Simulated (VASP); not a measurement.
# LaSb (Fm-3m) in VASP: further runs

Aim: see how the results for LaSb move with the level of theory and the settings. Levels: PBEsol, PBE, LDA, r2SCAN. Tasks: band structure, density of states.

All numbers are computed with VASP 6.6.1; they aren't measurements. Logs are shortened: lines on timing, memory, paths and dates and some standing lists are left out, and cuts for length are marked.

**1. The structure**

It takes space group Fm-3m (No. 225, cubic). The conventional cell has a = 6.452 Å, b = 6.452 Å, c = 6.452 Å, α = 90.00°, β = 90.00°, γ = 90.00°. Around La (site symmetry m-3m) lie 6 Sb at 3.23 Å. Sb (site symmetry m-3m) has 6 La at 3.23 Å as nearest neighbours.

**2. Band structure, PBEsol**

Input file INCAR:

```
SYSTEM = LaSb
PREC = Accurate
ENCUT = 520
EDIFF = 1E-7
ISMEAR = 1
SIGMA = 0.1
LREAL = .False.
LASPH = .True.
NELM = 80
ALGO = Fast
ISIF = 2
LWAVE = .False.
LCHARG = .False.
LMAXMIX = 6
GGA = PS
KPAR = 4
```

Input file KPOINTS:

```
regular mesh
0
Gamma
  10 10 10
  0 0 0
```

Input file POSCAR:

```
LaSb                                    
1.0
    0.0000000000      3.2261452829      3.2261452829
    3.2261452829      0.0000000000      3.2261452829
    3.2261452829      3.2261452829      0.0000000000
  La              Sb            
     1     1
Direct
     0.0000000000000000    0.0000000000000000    0.0000000000000000
     0.5000000000000000    0.5000000000000000    0.5000000000000000
```

Input file KPOINTS_OPT:

```
explicit points
202
Reciprocal
 0.0000000000  0.0000000000  0.0000000000 1
 0.0555555556  0.0000000000  0.0555555556 1
 0.1111111111  0.0000000000  0.1111111111 1
 0.1666666667  0.0000000000  0.1666666667 1
 0.2222222222  0.0000000000  0.2222222222 1
 0.2777777778  0.0000000000  0.2777777778 1
[... 194 lines left out ...]
 0.4872183200  0.0127816800  0.5000000000 1
 0.5127816800 -0.0127816800  0.5000000000 1
```

Potentials or basis: VASP PAW PBE potentials, release 64 (La, Sb).

Launch:

```bash
cat potpaw_PBE.64/La/POTCAR potpaw_PBE.64/Sb/POTCAR > POTCAR
mpirun -np 4 vasp_std > vasp.out
```

OUTCAR:

```text
SYSTEM = LaSb
   PREC = Accurate
   ENCUT = 520
   EDIFF = 1E-7
   ISMEAR = 1
   LREAL = .False.
   LASPH = .True.
   NELM = 80
   ISIF = 2
   GGA = PS

 ion  position               nearest neighbor table
   1  0.000  0.000  0.000-   2 3.23   2 3.23   2 3.23   2 3.23   2 3.23   2 3.23
   2  0.500  0.500  0.500-   1 3.23   1 3.23   1 3.23   1 3.23   1 3.23   1 3.23

  LATTYP: Found a face centered cubic cell.
 ALAT       =     6.4522905658

  Lattice vectors:

 A1 = (   0.0000000000,   3.2261452829,   3.2261452829)
 A2 = (   3.2261452829,   0.0000000000,   3.2261452829)
 A3 = (   3.2261452829,   3.2261452829,   0.0000000000)

Analysis of symmetry for initial positions (statically):
=====================================================================
 Subroutine PRICEL returns:
 Original cell was already a primitive cell.

 Routine SETGRP: Setting up the symmetry group for a
 face centered cubic supercell.

 Subroutine GETGRP returns: Found 48 space group operations
 (whereof 48 operations were pure point group operations)
 out of a pool of 48 trial point group operations.

The static configuration has the point symmetry O_h .

Analysis of symmetry for dynamics (positions and initial velocities):
=====================================================================
 Subroutine PRICEL returns:
 Original cell was already a primitive cell.

 Routine SETGRP: Setting up the symmetry group for a
 face centered cubic supercell.

 Subroutine GETGRP returns: Found 48 space group operations
 (whereof 48 operations were pure point group operations)
 out of a pool of 48 trial point group operations.

The dynamic configuration has the point symmetry O_h .

 Subroutine INISYM returns: Found 48 space group operations
 (whereof 48 operations are pure point group operations),
 and found     1 'primitive' translations

----------------------------------------------------------------------------------------

                                     Primitive cell

  volume of cell :      67.1555

  direct lattice vectors                    reciprocal lattice vectors
     0.000000000  3.226145283  3.226145283    -0.154983721  0.154983721  0.154983721
     3.226145283  0.000000000  3.226145283     0.154983721 -0.154983721  0.154983721
     3.226145283  3.226145283  0.000000000     0.154983721  0.154983721 -0.154983721

  length of vectors
     4.562458413  4.562458413  4.562458413     0.268439679  0.268439679  0.268439679

  position of ions in fractional coordinates (direct lattice)
     0.000000000  0.000000000  0.000000000
     0.500000000  0.500000000  0.500000000

  ion indices of the primitive-cell ions
   primitive index   ion index
                 1           1
                 2           2

----------------------------------------------------------------------------------------

 KPOINTS: regular mesh

Automatic generation of k-mesh.
 Grid dimensions read from file:
 generate k-points for:   10   10   10

 Generating k-lattice:

  Cartesian coordinates                     Fractional coordinates (reciprocal lattice)
    -0.015498372  0.015498372  0.015498372     0.100000000  0.000000000  0.000000000
     0.015498372 -0.015498372  0.015498372     0.000000000  0.100000000  0.000000000
     0.015498372  0.015498372 -0.015498372     0.000000000  0.000000000  0.100000000

  Length of vectors
     0.026843968  0.026843968  0.026843968

  Shift w.r.t. Gamma in fractional coordinates (k-lattice)
     0.000000000  0.000000000  0.000000000

 Subroutine IBZKPT returns following result:
 ===========================================

 Found     47 irreducible k-points:

 Following reciprocal coordinates:
            Coordinates               Weight
  0.000000  0.000000  0.000000      1.000000
  0.100000  0.000000  0.000000      8.000000
  0.200000  0.000000  0.000000      8.000000
  0.300000  0.000000  0.000000      8.000000
  0.400000  0.000000  0.000000      8.000000
  0.500000  0.000000  0.000000      4.000000
[... 16 lines left out ...]
  0.300000  0.300000  0.000000      6.000000
  0.400000  0.300000  0.000000     24.000000
 [... further k-points ...]
   k-points           NKPTS =     47   k-points in BZ     NKDIM =     47   number of bands    NBANDS=     12
   number of dos      NEDOS =    301   number of ions     NIONS =      2
   total plane-waves  NPLWV =  46656
   dimension x,y,z NGX =    36 NGY =   36 NGZ =   36
   dimension x,y,z NGXF=    72 NGYF=   72 NGZF=   72
   ions per type =               1   1
   NGX,Y,Z   is equivalent  to a cutoff of  13.12, 13.12, 13.12 a.u.
   NGXF,Y,Z  is equivalent  to a cutoff of  26.24, 26.24, 26.24 a.u.
 SYSTEM =  LaSb
   PREC   = accura    normal or accurate (medium, high low for compatibility)
   ISTART =      0    job   : 0-new  1-cont  2-samecut
   ICHARG =      2    charge: 1-file 2-atom 10-const
   ISPIN  =      1    spin polarized calculation?
   LNONCOLLINEAR =      F non collinear calculations
   LSORBIT =      F    spin-orbit coupling
   LASPH  =      T    aspherical Exc in radial PAW
   ENCUT  =  520.0 eV  38.22 Ry    6.18 a.u.   8.48  8.48  8.48*2*pi/ulx,y,z
   NELM   =     80;   NELMIN=  2; NELMDL= -5     # of ELM steps
   EDIFF  = 0.1E-06   stopping-criterion for ELM
   LREAL  =      F    real-space projection
   EDIFFG = 0.1E-05   stopping-criterion for IOM
   NSW    =      0    number of steps for IOM
   IBRION =     -1    ionic relax: 0-MD 1-quasi-New 2-CG
   NFREE  =      0    steps in history (QN), initial steepest desc. (CG)
   ISIF   =      2    stress and relaxation
   ISYM   =      2    0-nonsym 1-usesym 2-fastsym
   POTIM  = 0.5000    time-step for ionic-motion
   TEBEG  =    0.0;   TEEND  =   0.0 temperature during run
   PSTRESS=    0.0 pullay stress
   NELECT =      16.0000    total number of electrons
   NUPDOWN=      -1.0000    fix difference up-down
   EMIN   =  10.00;   EMAX   =-10.00  energy-range for DOS
   EFERMI =   0.00;   METHOD = LEGACY
   ISMEAR =     1;   SIGMA  =   0.10  broadening in eV -4-tet -1-fermi 0-gaus
   EFERMI_NEDOS =   21; number of points for ismear=-14 and -15
   IALGO  =     68    algorithm
   IMIX   =      4    mixing-type and parameters
     AMIX     =   0.40;   BMIX     =  1.00
     AMIX_MAG =   1.60;   BMIX_MAG =  1.00
  volume/ion in A,a.u.               =      33.58       226.59
  Fermi-wavevector in a.u.,A,eV,Ry     =   1.014895  1.917873 14.014149  1.030011
  Thomas-Fermi vector in A             =   2.148149
   LORBIT       =      0    0 simple, 1 ext, 2 COOP (PROOUT), +10 PAW based schemes
   GGA     = PS    functional components
   LHFCALC =     F    Hartree Fock is set to
   AEXX    =    0.0000 exact exchange contribution
   IVDW    =     0    specifies the selected vdW correction
   LEPSILON=     F    determine dielectric tensor
   LRPA    =     F    only Hartree local field effects (RPA)
 non-spin polarized calculation
 RMM-DIIS sequential band-by-band and
 Methfessel and Paxton  Order N= 1 SIGMA  =   0.10
  energy-cutoff  :      520.00
  volume of cell :       67.16
 maximum number of plane-waves:      1835
 NGX is ok and might be reduce to    36
   NGX = 17   NGY = 17   NGZ = 17

 number of electron      15.9999999 magnetization

 Free energy of the ion-electron system (eV)
  ---------------------------------------------------
  ext. energy  EPLUGINS =         0.00000000
  ---------------------------------------------------
  free energy    TOTEN  =       -12.41185042 eV

  energy without entropy =      -12.41175657  energy(sigma->0) =      -12.41181914

 E-fermi :   6.7323     XC(G=0):  -9.6059

 val. band max:        6.6155497087   @ k =   0.1000   0.0000   0.0000
 cond. band min:       6.7433008386   @ k =   0.1000   0.1000   0.0000
 fundamental gap:      0.1277511299
 Fermi energy:         6.7323440471

 k-point     1 :       0.0000    0.0000    0.0000
  band No.  band energies     occupation
      1     -25.6980      2.00000
      2      -9.3211      2.00000
      3      -9.3211      2.00000
      4      -9.3211      2.00000
      5      -2.2589      2.00000
      6       6.9786     -0.00274
      7       6.9786     -0.00274
      8       6.9786     -0.00274
      9       7.9776     -0.00000
     10       7.9776     -0.00000
     11       7.9777     -0.00000
     12       8.8052      0.00000

 k-point     2 :       0.1000    0.0000    0.0000
  band No.  band energies     occupation
      1     -25.6961      2.00000
      2      -9.3598      2.00000
      3      -9.3225      2.00000
      4      -9.3225      2.00000
      5      -2.1455      2.00000
      6       6.4001      2.00003
      7       6.6155      2.06984
      8       6.6155      2.06984
      9       8.0527     -0.00000
     10       8.1091     -0.00000
     11       8.1091     -0.00000
     12       8.9084      0.00000

 k-point     3 :       0.2000    0.0000    0.0000
  band No.  band energies     occupation
      1     -25.6910      2.00000
      2      -9.4578      2.00000
      3      -9.3260      2.00000
      4      -9.3260      2.00000
      5      -1.8365      2.00000
      6       5.3769      2.00000
      7       6.0076      2.00000
      8       6.0076      2.00000
      9       8.1213     -0.00000
     10       8.3947     -0.00000
     11       8.3947     -0.00000
     12       9.0600      0.00000

 k-point     4 :       0.3000    0.0000    0.0000
  band No.  band energies     occupation
      1     -25.6847      2.00000
      2      -9.5731      2.00000
      3      -9.3304      2.00000
      4      -9.3304      2.00000
      5      -1.4197      2.00000
      6       4.4112      2.00000
      7       5.4961      2.00000
      8       5.4961      2.00000
      9       8.2832     -0.00000
     10       8.7098     -0.00000
     11       8.7100     -0.00000
     12       9.1877      0.00000

 k-point     5 :       0.4000    0.0000    0.0000
  band No.  band energies     occupation
      1     -25.6796      2.00000
      2      -9.6622      2.00000
      3      -9.3339      2.00000
      4      -9.3339      2.00000
      5      -1.0362      2.00000
      6       3.7053      2.00000
      7       5.1704      2.00000
      8       5.1704      2.00000
      9       8.5263     -0.00000
     10       8.8873      0.00000
     11       8.8880      0.00000
     12       9.1345      0.00000
[... 228 lines left out ...]
      1     -25.6774      2.00000
      2      -9.5993      2.00000
      3      -9.4252      2.00000
      4      -9.3360      2.00000
      5      -1.1767      2.00000
      6       4.0091      2.00000
      7       5.1993      2.00000
      8       5.4464      2.00000
      9       8.6206     -0.00000
     10       8.7311     -0.00000
     11       8.8909      0.00000
     12       9.0588      0.00000

 k-point    22 :      -0.2000    0.2000    0.0000
  band No.  band energies     occupation
      1     -25.6824      2.00000
      2      -9.5482      2.00000
      3      -9.4013      2.00000
      4      -9.3231      2.00000
      5      -1.3957      2.00000
      6       4.3467      2.00000
      7       5.3332      2.00000
      8       5.7323      2.00000
      9       8.4823     -0.00000
     10       8.5168     -0.00000
     11       8.9272      0.00000
     12       9.0225      0.00000

 k-point    23 :       0.3000    0.3000    0.0000
  band No.  band energies     occupation
      1     -25.6799      2.00000
      2      -9.5175      2.00000
      3      -9.3910      2.00000
      4      -9.3910      2.00000
      5      -1.6046      2.00000
      6       4.5303      2.00000
      7       6.4040      2.00004
      8       6.4040      2.00004
      9       6.7871      0.21006
     10       8.9725      0.00000
     11       9.0014      0.00000
     12       9.0227      0.00000

 k-point    24 :       0.4000    0.3000    0.0000
  band No.  band energies     occupation
      1     -25.6757      2.00000
      2      -9.5572      2.00000
      3      -9.4103      2.00000
      4      -9.4008      2.00000
      5      -1.5362      2.00000
      6       4.6144      2.00000
      7       5.9378      2.00000
      8       6.2329      2.00000
      9       7.0570     -0.00004
     10       8.9850      0.00000
     11       9.0205      0.00000
     12       9.0625      0.00000

 [... further k-points ...]
[... 5 lines left out ...]
  --------------------------------------------------------------------------------------
  -------------------------------------------------------------------------------------
  Total        0.0005662      0.0005662      0.0005662      0.0000000     -0.0000000      0.0000000
  in kB        0.0135083      0.0135083      0.0135083      0.0000000     -0.0000000      0.0000000
  external PRESSURE =       0.0135083 kB  Pullay stress =       0.0000000 kB

 VOLUME and BASIS-vectors are now :
 -----------------------------------------------------------------------------
  energy-cutoff  :      520.00
  volume of cell :       67.16
      direct lattice vectors                 reciprocal lattice vectors
     0.000000000  3.226145283  3.226145283    -0.154983721  0.154983721  0.154983721
     3.226145283  0.000000000  3.226145283     0.154983721 -0.154983721  0.154983721
     3.226145283  3.226145283  0.000000000     0.154983721  0.154983721 -0.154983721

 POSITION                                       TOTAL-FORCE (eV/Angst)
 -----------------------------------------------------------------------------------
      0.00000      0.00000      0.00000        -0.000000      0.000000     -0.000000
      3.22615      3.22615      3.22615         0.000000     -0.000000      0.000000
 -----------------------------------------------------------------------------------
    total drift:                                0.000000      0.000000      0.000000

  FREE ENERGIE OF THE ION-ELECTRON SYSTEM (eV)
  ---------------------------------------------------
  free  energy   TOTEN  =       -12.4118504178 eV

  energy  without entropy=      -12.4117565745  energy(sigma->0) =      -12.41181914
```

Wall time 66 s (4 MPI ranks of Intel Xeon 6975P-C (Granite Rapids), shared host); peak memory 0.24 GiB.

What came out:

* Free energy: -12.4119 eV
* Pressure: 0.0 GPa
* Band gap along the path: none (metal or under the smearing width)

Levels at the corners of the path, in eV from the Fermi level:
```
point  band 5  band 6  band 7  band 8  band 9  band 10  band 11  band 12
    Γ   -8.99    0.25    0.25    0.25    1.25     1.25     1.25     2.06
    X   -8.41   -1.50   -0.33   -0.25   -0.25     2.28     2.32     2.36
    X   -8.41   -1.50   -0.33   -0.25   -0.25     2.27     2.30     2.36
    W   -8.10   -1.78   -1.41   -1.41    1.79     1.79     2.32     2.34
    W   -8.10   -1.78   -1.41   -1.41    1.79     1.79     2.32     2.34
    K   -8.12   -1.88   -1.50   -1.01    1.02     2.21     2.23     2.34
    K   -8.12   -1.88   -1.50   -1.01    1.02     2.21     2.23     2.34
    Γ   -8.99    0.25    0.25    0.25    1.25     1.25     1.25     2.07
    Γ   -8.99    0.25    0.25    0.25    1.25     1.25     1.25     2.07
    L   -7.60   -3.30   -1.67   -1.67    1.92     2.20     2.20     2.41
    L   -7.60   -3.30   -1.67   -1.67    1.92     2.20     2.20     2.41
    U   -8.12   -1.88   -1.50   -1.01    1.02     2.22     2.23     2.34
    U   -8.12   -1.88   -1.50   -1.01    1.02     2.21     2.23     2.34
    W   -8.10   -1.78   -1.41   -1.41    1.79     1.79     2.32     2.33
    W   -8.10   -1.78   -1.41   -1.41    1.79     1.79     2.32     2.38
    L   -7.60   -3.30   -1.67   -1.67    1.92     2.20     2.20     2.41
    L   -7.60   -3.30   -1.67   -1.67    1.92     2.20     2.20     2.41
    K   -8.12   -1.88   -1.50   -1.01    1.02     2.21     2.23     2.34
    U   -8.12   -1.88   -1.50   -1.01    1.02     2.21     2.23     2.34
    X   -8.41   -1.50   -0.33   -0.25   -0.25     2.27     2.31     2.36
```

Caveat: the PAW data sets were made with another functional, which shifts forces and pressure a little; spin-orbit coupling is left out, which moves the levels of the heavy elements.

(Continued in part 2 of 3.)
